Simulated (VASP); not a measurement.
# SrAsPt (P6_3/mmc) in VASP: single point with PBEsol

Aim: the single point of SrAsPt with PBEsol.

Program: VASP 6.6.1. These are calculated values, not measurements. Logs are shortened: lines on timing, memory, paths and dates and some standing lists are left out, and cuts for length are marked.

## (1) The cell of the first run

Symmetry: P6_3/mmc, No. 194, hexagonal system. The conventional cell has a = 4.258 Å, b = 4.258 Å, c = 9.063 Å, α = 90.00°, β = 90.00°, γ = 120.00°. Within 4.4 Å of Sr (site symmetry -3m) lie 6 As at 3.34 Å and 6 Pt at 3.34 Å and 6 Sr at 4.26 Å. Within 3.2 Å of As (site symmetry -6m2) lie 3 Pt at 2.46 Å. Within 3.2 Å of Pt (site symmetry -6m2) lie 3 As at 2.46 Å.

## (2) Single point, PBEsol

The input, INCAR:

```
ALGO     = Fast           # electronic algorithm
EDIFF    = 1E-6           # SCF threshold, eV
ENCUT    = 520            # plane-wave cutoff, eV
GGA      = PS             # functional
ISIF     = 2              # what is computed and relaxed
ISMEAR   = 0              # smearing method
LASPH    = True           # aspherical terms in the spheres
LCHARG   = False          # write CHGCAR
LREAL    = False          # projectors in reciprocal space
LWAVE    = False          # write WAVECAR
NBANDS   = 34             # bands
NELM     = 100            # most SCF steps
PREC     = Accurate       # precision mode
SIGMA    = 0.1            # smearing width, eV
```

The input, KPOINTS:

```
k-points
0
Gamma
  9 9 4
```

The input, POSCAR:

```
SrAsPt
1.0
    4.2575144089      0.0000000000      0.0000000000
   -2.1287572044      3.6871156350      0.0000000000
    0.0000000000      0.0000000000      9.0634963100
Sr As Pt
2 2 2
Direct
    0.0000000000      0.0000000000      0.5000000000
    0.0000000000      0.0000000000      0.0000000000
    0.3333333300      0.6666666700      0.7500000000
    0.6666666700      0.3333333300      0.2500000000
    0.3333333300      0.6666666700      0.2500000000
    0.6666666700      0.3333333300      0.7500000000
```

Potentials or basis: VASP PAW PBE potentials, release 64 (Sr_sv, As, Pt).

Launch:

```sh
$ cat potpaw_PBE.64/Sr_sv/POTCAR potpaw_PBE.64/As/POTCAR potpaw_PBE.64/Pt/POTCAR > POTCAR
$ mpirun -np 1 vasp_std > vasp.out
```

OUTCAR:

```text
EDIFF = 1E-6
   ENCUT = 520
   GGA = PS
   ISIF = 2
   ISMEAR = 0
   LASPH = True
   LREAL = False
   NELM = 100
   PREC = Accurate

 ion  position               nearest neighbor table
   1  0.000  0.000  0.500-   3 3.34   4 3.34   5 3.34   6 3.34   3 3.34   5 3.34   4 3.34   6 3.34
                             4 3.34   6 3.34   3 3.34   5 3.34   2 4.53   2 4.53
   2  0.000  0.000  0.000-   3 3.34   4 3.34   5 3.34   6 3.34   3 3.34   5 3.34   4 3.34   6 3.34
                             4 3.34   6 3.34   3 3.34   5 3.34   1 4.53   1 4.53
   3  0.333  0.667  0.750-   6 2.46   6 2.46   6 2.46   1 3.34   2 3.34   2 3.34   1 3.34   2 3.34
                             1 3.34
   4  0.667  0.333  0.250-   5 2.46   5 2.46   5 2.46   1 3.34   2 3.34   1 3.34   2 3.34   1 3.34
                             2 3.34
   5  0.333  0.667  0.250-   4 2.46   4 2.46   4 2.46   1 3.34   2 3.34   2 3.34   1 3.34   2 3.34
                             1 3.34
   6  0.667  0.333  0.750-   3 2.46   3 2.46   3 2.46   1 3.34   2 3.34   1 3.34   2 3.34   1 3.34
                             2 3.34

  LATTYP: Found a hexagonal cell.
 ALAT       =     4.2575144089
 C/A-ratio  =     2.1288234025

  Lattice vectors:

 A1 = (   4.2575144089,   0.0000000000,   0.0000000000)
 A2 = (  -2.1287572044,   3.6871156350,   0.0000000000)
 A3 = (   0.0000000000,   0.0000000000,   9.0634963100)

Analysis of symmetry for initial positions (statically):
[... 10 lines left out ...]

The static configuration has the point symmetry D_3d.
 The point group associated with its full space group is D_6h.

Analysis of symmetry for dynamics (positions and initial velocities):
[... 10 lines left out ...]

The dynamic configuration has the point symmetry D_3d.
 The point group associated with its full space group is D_6h.

 Subroutine INISYM returns: Found 24 space group operations
[... 5 lines left out ...]
                                     Primitive cell

  volume of cell :     142.2783

  direct lattice vectors                    reciprocal lattice vectors
     4.257514409  0.000000000  0.000000000     0.234878829  0.135607355  0.000000000
    -2.128757204  3.687115635  0.000000000     0.000000000  0.271214711  0.000000000
     0.000000000  0.000000000  9.063496310     0.000000000  0.000000000  0.110332698

  length of vectors
     4.257514409  4.257514409  9.063496310     0.271214711  0.271214711  0.110332698

  position of ions in fractional coordinates (direct lattice)
     0.000000000  0.000000000  0.500000000
     0.000000000  0.000000000  0.000000000
     0.333333330  0.666666670  0.750000000
     0.666666670  0.333333330  0.250000000
     0.333333330  0.666666670  0.250000000
     0.666666670  0.333333330  0.750000000

  ion indices of the primitive-cell ions
   primitive index   ion index
                 1           1
                 2           2
                 3           3
                 4           4
                 5           5
                 6           6

----------------------------------------------------------------------------------------

 KPOINTS: k-points

Automatic generation of k-mesh.
 Grid dimensions read from file:
 generate k-points for:    9    9    4

 Generating k-lattice:

  Cartesian coordinates                     Fractional coordinates (reciprocal lattice)
     0.026097648  0.015067484  0.000000000     0.111111111  0.000000000  0.000000000
     0.000000000  0.030134968  0.000000000     0.000000000  0.111111111  0.000000000
     0.000000000  0.000000000  0.027583174     0.000000000  0.000000000  0.250000000

  Length of vectors
     0.030134968  0.030134968  0.027583174

  Shift w.r.t. Gamma in fractional coordinates (k-lattice)
     0.000000000  0.000000000  0.000000000

 Subroutine IBZKPT returns following result:
 ===========================================

 Found     36 irreducible k-points:

 Following reciprocal coordinates:
            Coordinates               Weight
  0.000000  0.000000  0.000000      1.000000
  0.111111 -0.000000  0.000000      6.000000
  0.222222  0.000000  0.000000      6.000000
  0.333333  0.000000  0.000000      6.000000
  0.444444  0.000000  0.000000      6.000000
  0.111111  0.111111  0.000000      6.000000
[... 16 lines left out ...]
  0.333333  0.222222  0.250000     24.000000
  0.333333  0.333333  0.250000      4.000000
 [... further k-points ...]
   k-points           NKPTS =     36   k-points in BZ     NKDIM =     36   number of bands    NBANDS=     34
   number of dos      NEDOS =    301   number of ions     NIONS =      6
   total plane-waves  NPLWV =  71680
   dimension x,y,z NGX =    32 NGY =   32 NGZ =   70
   dimension x,y,z NGXF=    64 NGYF=   64 NGZF=  140
   ions per type =               2   2   2
   NGX,Y,Z   is equivalent  to a cutoff of  12.50, 12.50, 12.84 a.u.
   NGXF,Y,Z  is equivalent  to a cutoff of  24.99, 24.99, 25.68 a.u.
 SYSTEM =  unknown system
   PREC   = accura    normal or accurate (medium, high low for compatibility)
   ISTART =      0    job   : 0-new  1-cont  2-samecut
   ICHARG =      2    charge: 1-file 2-atom 10-const
   ISPIN  =      1    spin polarized calculation?
   LNONCOLLINEAR =      F non collinear calculations
   LSORBIT =      F    spin-orbit coupling
   LASPH  =      T    aspherical Exc in radial PAW
   ENCUT  =  520.0 eV  38.22 Ry    6.18 a.u.   7.92  7.92 16.85*2*pi/ulx,y,z
   NELM   =    100;   NELMIN=  2; NELMDL= -5     # of ELM steps
   EDIFF  = 0.1E-05   stopping-criterion for ELM
   LREAL  =      F    real-space projection
   EDIFFG = 0.1E-04   stopping-criterion for IOM
   NSW    =      0    number of steps for IOM
   IBRION =     -1    ionic relax: 0-MD 1-quasi-New 2-CG
   NFREE  =      0    steps in history (QN), initial steepest desc. (CG)
   ISIF   =      2    stress and relaxation
   ISYM   =      2    0-nonsym 1-usesym 2-fastsym
   POTIM  = 0.5000    time-step for ionic-motion
   TEBEG  =    0.0;   TEEND  =   0.0 temperature during run
   PSTRESS=    0.0 pullay stress
   NELECT =      50.0000    total number of electrons
   NUPDOWN=      -1.0000    fix difference up-down
   EMIN   =  10.00;   EMAX   =-10.00  energy-range for DOS
   EFERMI =   0.00;   METHOD = LEGACY
   ISMEAR =     0;   SIGMA  =   0.10  broadening in eV -4-tet -1-fermi 0-gaus
   EFERMI_NEDOS =   21; number of points for ismear=-14 and -15
   IALGO  =     68    algorithm
   IMIX   =      4    mixing-type and parameters
     AMIX     =   0.40;   BMIX     =  1.00
     AMIX_MAG =   1.60;   BMIX_MAG =  1.00
  volume/ion in A,a.u.               =      23.71       160.02
  Fermi-wavevector in a.u.,A,eV,Ry     =   1.155275  2.183153 18.159148  1.334660
  Thomas-Fermi vector in A             =   2.291905
   LORBIT       =      0    0 simple, 1 ext, 2 COOP (PROOUT), +10 PAW based schemes
   GGA     = PS    functional components
   LHFCALC =     F    Hartree Fock is set to
   AEXX    =    0.0000 exact exchange contribution
   IVDW    =     0    specifies the selected vdW correction
   LEPSILON=     F    determine dielectric tensor
   LRPA    =     F    only Hartree local field effects (RPA)
 non-spin polarized calculation
 RMM-DIIS sequential band-by-band and
 Gauss-broadening in eV      SIGMA  =   0.10
  energy-cutoff  :      520.00
  volume of cell :      142.28
 maximum number of plane-waves:      3894
 NGX is ok and might be reduce to    32
   NGX = 15   NGY = 15   NGZ = 33

 number of electron      49.9999998 magnetization

 Free energy of the ion-electron system (eV)
  ---------------------------------------------------
  ext. energy  EPLUGINS =         0.00000000
  ---------------------------------------------------
  free energy    TOTEN  =       -33.80324922 eV

  energy without entropy =      -33.77665068  energy(sigma->0) =      -33.78994995

 E-fermi :   4.7829     XC(G=0): -10.2828

 val. band max:        4.7726911574   @ k =   0.2222   0.1111   0.5000
 cond. band min:       4.8061464114   @ k =   0.2222   0.1111   0.2500
 fundamental gap:      0.0334552540
 Fermi energy:         4.7829102270

 k-point     1 :       0.0000    0.0000    0.0000
  band No.  band energies     occupation
      1     -29.9963      2.00000
      2     -29.9928      2.00000
      3     -12.2156      2.00000
      4     -12.0395      2.00000
      5     -12.0089      2.00000
      6     -12.0089      2.00000
[... 26 lines left out ...]
     33       8.8643      0.00000
     34       8.8643      0.00000

 k-point     2 :       0.1111   -0.0000    0.0000
  band No.  band energies     occupation
      1     -29.9949      2.00000
      2     -29.9915      2.00000
      3     -12.2018      2.00000
      4     -12.0376      2.00000
      5     -12.0363      2.00000
      6     -12.0234      2.00000
[... 26 lines left out ...]
     33       9.5258      0.00000
     34       9.9014      0.00000

 k-point     3 :       0.2222    0.0000    0.0000
  band No.  band energies     occupation
      1     -29.9914      2.00000
      2     -29.9883      2.00000
      3     -12.1672      2.00000
      4     -12.1078      2.00000
      5     -12.0807      2.00000
      6     -12.0277      2.00000
[... 26 lines left out ...]
     33       9.2033      0.00000
     34       9.9044      0.00000

 k-point     4 :       0.3333    0.0000    0.0000
  band No.  band energies     occupation
      1     -29.9874      2.00000
      2     -29.9846      2.00000
      3     -12.1840      2.00000
      4     -12.1445      2.00000
      5     -12.1284      2.00000
      6     -12.0419      2.00000
[... 26 lines left out ...]
     33       9.6311      0.00000
     34      10.1318      0.00000

 k-point     5 :       0.4444    0.0000    0.0000
  band No.  band energies     occupation
      1     -29.9848      2.00000
      2     -29.9822      2.00000
      3     -12.2315      2.00000
      4     -12.1855      2.00000
      5     -12.1038      2.00000
      6     -12.0514      2.00000
[... 621 lines left out ...]
 k-point    22 :       0.2222    0.2222    0.2500
  band No.  band energies     occupation
      1     -29.9852      2.00000
      2     -29.9834      2.00000
      3     -12.1803      2.00000
      4     -12.1544      2.00000
      5     -12.0978      2.00000
      6     -12.0776      2.00000
[... 26 lines left out ...]
     33       9.7721      0.00000
     34      10.8994      0.00000

 k-point    23 :       0.3333    0.2222    0.2500
  band No.  band energies     occupation
      1     -29.9833      2.00000
      2     -29.9815      2.00000
      3     -12.1942      2.00000
      4     -12.1679      2.00000
      5     -12.1070      2.00000
      6     -12.0954      2.00000
[... 26 lines left out ...]
     33      10.1946      0.00000
     34      10.7168      0.00000

 k-point    24 :       0.3333    0.3333    0.2500
  band No.  band energies     occupation
      1     -29.9826      2.00000
      2     -29.9809      2.00000
      3     -12.1581      2.00000
      4     -12.1581      2.00000
      5     -12.1386      2.00000
      6     -12.1386      2.00000
[... 26 lines left out ...]
     33      10.1768      0.00000
     34      10.4390      0.00000

 [... further k-points ...]
[... 5 lines left out ...]
  --------------------------------------------------------------------------------------
  -------------------------------------------------------------------------------------
  Total       -1.3656854     -1.3656854     -1.4818576     -0.0000000      0.0000000      0.0000000
  in kB      -15.3788058    -15.3788058    -16.6870052     -0.0000000      0.0000000      0.0000000
  external PRESSURE =     -15.8148722 kB  Pullay stress =       0.0000000 kB

 VOLUME and BASIS-vectors are now :
 -----------------------------------------------------------------------------
  energy-cutoff  :      520.00
  volume of cell :      142.28
      direct lattice vectors                 reciprocal lattice vectors
     4.257514409  0.000000000  0.000000000     0.234878829  0.135607355  0.000000000
    -2.128757204  3.687115635  0.000000000     0.000000000  0.271214711  0.000000000
     0.000000000  0.000000000  9.063496310     0.000000000  0.000000000  0.110332698

 POSITION                                       TOTAL-FORCE (eV/Angst)
 -----------------------------------------------------------------------------------
      0.00000      0.00000      4.53175        -0.000000      0.000000      0.000000
      0.00000      0.00000      0.00000        -0.000000      0.000000      0.000000
     -0.00000      2.45808      6.79762         0.000000      0.000000     -0.000000
      2.12876      1.22904      2.26587        -0.000000     -0.000000      0.000000
     -0.00000      2.45808      2.26587         0.000000      0.000000     -0.000000
      2.12876      1.22904      6.79762         0.000000      0.000000      0.000000
 -----------------------------------------------------------------------------------
    total drift:                                0.000000     -0.000000     -0.000000

  FREE ENERGIE OF THE ION-ELECTRON SYSTEM (eV)
  ---------------------------------------------------
  free  energy   TOTEN  =       -33.8032492243 eV

  energy  without entropy=      -33.7766506770  energy(sigma->0) =      -33.78994995
```

Run time: 3.3 min. Hardware: 1 thread of AMD EPYC 7R13 (Zen 3), shared host; peak memory 0.33 GiB.

What came out:

- Free energy: -33.8032 eV
- Pressure: -1.6 GPa
- Band gap on the k mesh: zero (band 25 reaches 6.71 eV, above the bottom of band 26 at 4.43 eV)

Levels at points of the mesh, in eV from the Fermi level:
```tsv
k point	band 22	band 23	band 24	band 25	band 26	band 27	band 28	band 29
(0.00, 0.00, 0.00)	-1.48	0.97	1.46	1.46	1.54	2.41	2.55	2.55
(0.00, 0.00, 0.50)	-1.90	1.31	1.31	1.93	1.93	1.93	1.93	3.00
```

Caveat: the PAW data sets were made with another functional, which shifts forces and pressure a little; spin-orbit coupling is left out, which moves the levels of the heavy elements.
